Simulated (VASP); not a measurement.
# C29N2 (a cell with a defect) in VASP: notebook, part 3 of 3

VASP 6.6.1. Earlier steps stand in the parts before.

## 4. Single point, HSE06, collinear spin

POSCAR

```
C29N2
1.0
   -3.5715817600      3.5715817600      3.5715817600
    3.5715817600     -3.5715817600      3.5715817600
    3.5715817600      3.5715817600     -3.5715817600
C N
29 2
Direct
   -0.0001207480     -0.0002892690      0.4995139220
    0.0042418820      0.2579697720      0.2579014360
    0.0001725160      0.5000041060     -0.0004864480
   -0.0062889220      0.7497216150      0.7516423090
    0.2581387440      0.0040736020      0.2579019120
    0.2552151820      0.2550465250     -0.0017545960
    0.2458536430      0.4995815490      0.7411245690
    0.2424708950      0.7436831040      0.4995132160
    0.5001725730      0.0000039670     -0.0004864530
    0.4997502380      0.2456853270      0.7411245860
    0.4977610030      0.7414130380      0.2473846010
    0.7498899650     -0.0064572450      0.7516423480
    0.7438514740      0.2423023850      0.4995132350
    0.7415817340      0.4975926380      0.2473846330
    0.7564832250      0.7563145020      0.0007826260
    0.0087970950      0.0086284050      0.2601153590
    0.0061054530      0.2570128450      0.0052241990
   -0.0046683180      0.4987888100      0.7493118470
   -0.0058427420      0.7494541390      0.4995128000
    0.2571810920      0.0059366090      0.0052240230
    0.2481959920      0.2480278340      0.7389131810
    0.2491589180      0.7453647230      0.2497151950
    0.4989573870     -0.0048365720      0.7493121230
    0.4955109390      0.4953420860      0.2230507900
    0.5003940110      0.7513011700     -0.0061987450
    0.7496225220     -0.0060116420      0.4995127440
    0.7455331430      0.2489905610      0.2497150830
    0.7514698000      0.5002253740     -0.0061989150
    0.7719761830      0.7718080880      0.7759804420
    0.2294132900      0.5029743640      0.4995125450
    0.5031433370      0.2292438900      0.4995126920
```

INCAR.step1

```
ALGO = Normal
EDIFF = 1E-5
ENCUT = 520
GGA = PE
ISIF = 2
ISMEAR = -1
ISPIN = 2
LASPH = True
LCHARG = False
LORBIT = 11
LREAL = Auto
LUSENCCL = False
LWAVE = True
MAGMOM = 0 0 0 0 0 -0.01 0 0 0 0 0 0 0 0 -0.01 0.01 0.02 0.02 0 0.02 0.01 0.02 0.02 0.15 0.02 0 0.02 0.02 0.15 0.07 0.07
NBANDS = 88
NELECT = 127.0
NELM = 150
NUPDOWN = 1.0
PREC = Accurate
SIGMA = 0.01
```

INCAR.step2

```
ALGO = Normal
EDIFF = 1E-7
ENCUT = 520
GGA = PE
HFSCREEN = 0.2079
ISIF = 2
ISMEAR = -1
ISPIN = 2
ISTART = 1
LASPH = True
LCHARG = False
LHFCALC = True
LORBIT = 11
LREAL = Auto
LUSENCCL = False
LWAVE = False
MAGMOM = 0 0 0 0 0 -0.01 0 0 0 0 0 0 0 0 -0.01 0.01 0.02 0.02 0 0.02 0.01 0.02 0.02 0.15 0.02 0 0.02 0.02 0.15 0.07 0.07
NBANDS = 88
NELECT = 127.0
NELM = 150
NUPDOWN = 1.0
PREC = Accurate
PRECFOCK = Fast
SIGMA = 0.01
```

KPOINTS

```
k-points
0
Gamma
  1 1 1
```

Potentials or basis: VASP PAW PBE potentials, release 64 (C, N).

The run is started by

```
cat potpaw_PBE.64/C/POTCAR potpaw_PBE.64/N/POTCAR > POTCAR
cp INCAR.step1 INCAR
mpirun -np 1 vasp_gam > vasp.out
cp INCAR.step2 INCAR
mpirun -np 1 vasp_gam > vasp.out
```

OUTCAR:

```text
EDIFF = 1E-7
   ENCUT = 520
   GGA = PE
   HFSCREEN = 0.2079
   ISIF = 2
   ISMEAR = -1
   ISPIN = 2
   ISTART = 1
   LASPH = True
   LHFCALC = True
   LORBIT = 11
   LREAL = Auto
   NELECT = 127.0
   NELM = 150
   NUPDOWN = 1.0
   PREC = Accurate
   PRECFOCK = Fast

 ion  position               nearest neighbor table
   1  1.000  1.000  0.500-  16 1.52  21 1.52  19 1.54  26 1.54
   2  0.004  0.258  0.258-  30 1.47  16 1.56  17 1.57  27 1.57
   3  0.000  0.500  1.000-  28 1.53  17 1.53  22 1.54  18 1.54
   4  0.994  0.750  0.752-  29 1.47  18 1.55  19 1.56  20 1.60
   5  0.258  0.004  0.258-  31 1.47  16 1.56  20 1.57  22 1.57
   6  0.255  0.255  0.998-  24 1.46  20 1.56  17 1.56  21 1.58
[... 15 lines left out ...]
  22  0.249  0.745  0.250-   3 1.54  11 1.55   8 1.56   5 1.57
  23  0.499  0.995  0.749-   9 1.54  12 1.55   8 1.56  10 1.57
  24  0.496  0.495  0.223-   6 1.46  14 1.47  11 1.47
  25  0.500  0.751  0.994-   9 1.53  15 1.56   7 1.57  11 1.60
  26  0.750  0.994  0.500-   1 1.54  13 1.55  11 1.56  12 1.56
  27  0.746  0.249  0.250-   9 1.54  14 1.55  13 1.56   2 1.57
  28  0.751  0.500  0.994-   3 1.53  15 1.56  10 1.57  14 1.60
  29  0.772  0.772  0.776-  15 1.46  12 1.47   4 1.47
  30  0.229  0.503  0.500-   8 1.46   2 1.47   7 1.47
[... 425 lines left out ...]
  energy-cutoff  :      520.00
  volume of cell :      182.24
      direct lattice vectors                 reciprocal lattice vectors
    -3.571581760  3.571581760  3.571581760     0.000000000  0.139993995  0.139993995
     3.571581760 -3.571581760  3.571581760     0.139993995  0.000000000  0.139993995
     3.571581760  3.571581760 -3.571581760     0.139993995  0.139993995  0.000000000

 POSITION                                       TOTAL-FORCE (eV/Angst)
 -----------------------------------------------------------------------------------
      1.78345      1.78466      5.35764        -0.000000      0.000000     -0.454708
      1.82733      0.01491      0.01539         0.356666     -0.161599      0.031186
      5.35503      1.78465     -1.78342        -0.000000      0.000000      0.179570
      1.81312      3.55598      3.54226         0.181318      0.508835      0.645598
      0.01370      1.82853      0.01540        -0.161599      0.356666      0.031186
      3.56471      3.56592     -1.74287         0.386667      0.386667     -1.044533
[... 23 lines left out ...]
      2.76110      0.80700      0.83173        -0.027526      0.027526     -0.507486
      0.80580      2.76230      0.83173         0.027526     -0.027526     -0.507486
 -----------------------------------------------------------------------------------
    total drift:                                0.000053      0.000470     -0.042483

  FREE ENERGIE OF THE ION-ELECTRON SYSTEM (eV)
  ---------------------------------------------------
  free  energy   TOTEN  =      -307.1696304186 eV

  energy  without entropy=     -307.1696304186  energy(sigma->0) =     -307.16963042

 total charge

# of ion       s       p       d       tot
------------------------------------------
    1        0.839   1.787   0.000   2.626
    2        0.822   1.706   0.000   2.528
    3        0.838   1.779   0.000   2.617
    4        0.828   1.749   0.000   2.577
    5        0.822   1.706   0.000   2.528
    6        0.831   1.759   0.000   2.589
[... 23 lines left out ...]
   30        1.201   2.747   0.000   3.948
   31        1.201   2.747   0.000   3.948
--------------------------------------------------
tot         26.443  56.257   0.000  82.700

 magnetization (x)

# of ion       s       p       d       tot
------------------------------------------
    1       -0.001   0.002   0.000   0.001
    2       -0.001  -0.001   0.000  -0.002
    3       -0.001   0.001   0.000  -0.000
    4       -0.002  -0.012   0.000  -0.014
    5       -0.001  -0.001   0.000  -0.002
    6       -0.002  -0.007   0.000  -0.009
[... 23 lines left out ...]
   30        0.000   0.008   0.000   0.008
   31        0.000   0.008   0.000   0.008
--------------------------------------------------
tot          0.060   0.609   0.000   0.669
```

OUTCAR.step1:

```text
EDIFF = 1E-5
   ENCUT = 520
   GGA = PE
   ISIF = 2
   ISMEAR = -1
   ISPIN = 2
[... 538 lines left out ...]
   30        1.195   2.743   0.000   3.938
   31        1.195   2.743   0.000   3.938
--------------------------------------------------
tot         26.260  56.520   0.000  82.779

 magnetization (x)

# of ion       s       p       d       tot
------------------------------------------
    1       -0.001   0.002   0.000   0.001
    2       -0.001  -0.001   0.000  -0.001
    3       -0.001   0.001   0.000   0.000
    4       -0.002  -0.009   0.000  -0.011
    5       -0.001  -0.001   0.000  -0.001
    6       -0.001  -0.004   0.000  -0.006
[... 23 lines left out ...]
   30        0.000   0.009   0.000   0.009
   31        0.000   0.009   0.000   0.009
--------------------------------------------------
tot          0.055   0.602   0.000   0.656
```

It took 4.7 min on 1 × NVIDIA H100 80GB with 1 thread of AMD EPYC 7R13 (Zen 3), shared host; peak memory 1.3 GiB.

Results:

```yaml
Free_energy: -307.1696 eV
Largest_force: 1.472 eV/Å
Net_moment: 1.00 μB per cell
Site_moments: C +0.00, -0.00, -0.01, +0.04, +0.03, +0.01, +0.26 (each value once); N +0.01 μB
Valence_electrons_inside_the_program's_atomic_spheres: C 2.63, 2.53, 2.62, 2.58, 2.59, 2.54, 2.56, 2.66 (each value once); N 3.95
```

Forces on the atoms (eV/Å):
```
C    0.000  0.000 -0.455
C    0.357 -0.162  0.031
C    0.000  0.000  0.180
C    0.181  0.509  0.646
C   -0.162  0.357  0.031
C    0.387  0.387 -1.045
C    0.162 -0.357  0.031
C   -0.126  0.126 -0.056
C    0.000  0.000  0.180
C   -0.357  0.162  0.031
C   -0.181 -0.509  0.646
C    0.509  0.181  0.646
C    0.126 -0.126 -0.056
C   -0.509 -0.181  0.646
C   -0.387 -0.387 -1.045
C   -0.152 -0.152  0.276
C   -0.302 -0.538 -0.324
C   -0.122  0.003 -0.140
C    0.084 -0.084 -0.071
C   -0.538 -0.302 -0.324
C    0.152  0.152  0.276
C    0.122 -0.003 -0.140
C    0.003 -0.122 -0.140
C    0.747  0.747  1.025
C    0.538  0.302 -0.324
C   -0.084  0.084 -0.071
C   -0.003  0.122 -0.140
C    0.302  0.538 -0.324
C   -0.747 -0.747  1.025
N   -0.028  0.028 -0.507
N    0.028 -0.028 -0.507
```

Caveat: the k points lie up to 1.24 Å⁻¹ apart; the cell carries a net charge on a neutralising background, which shifts energy and pressure; the PAW data sets were made with another functional, which shifts forces and pressure a little; the total moment is fixed, so each spin has its own Fermi level.
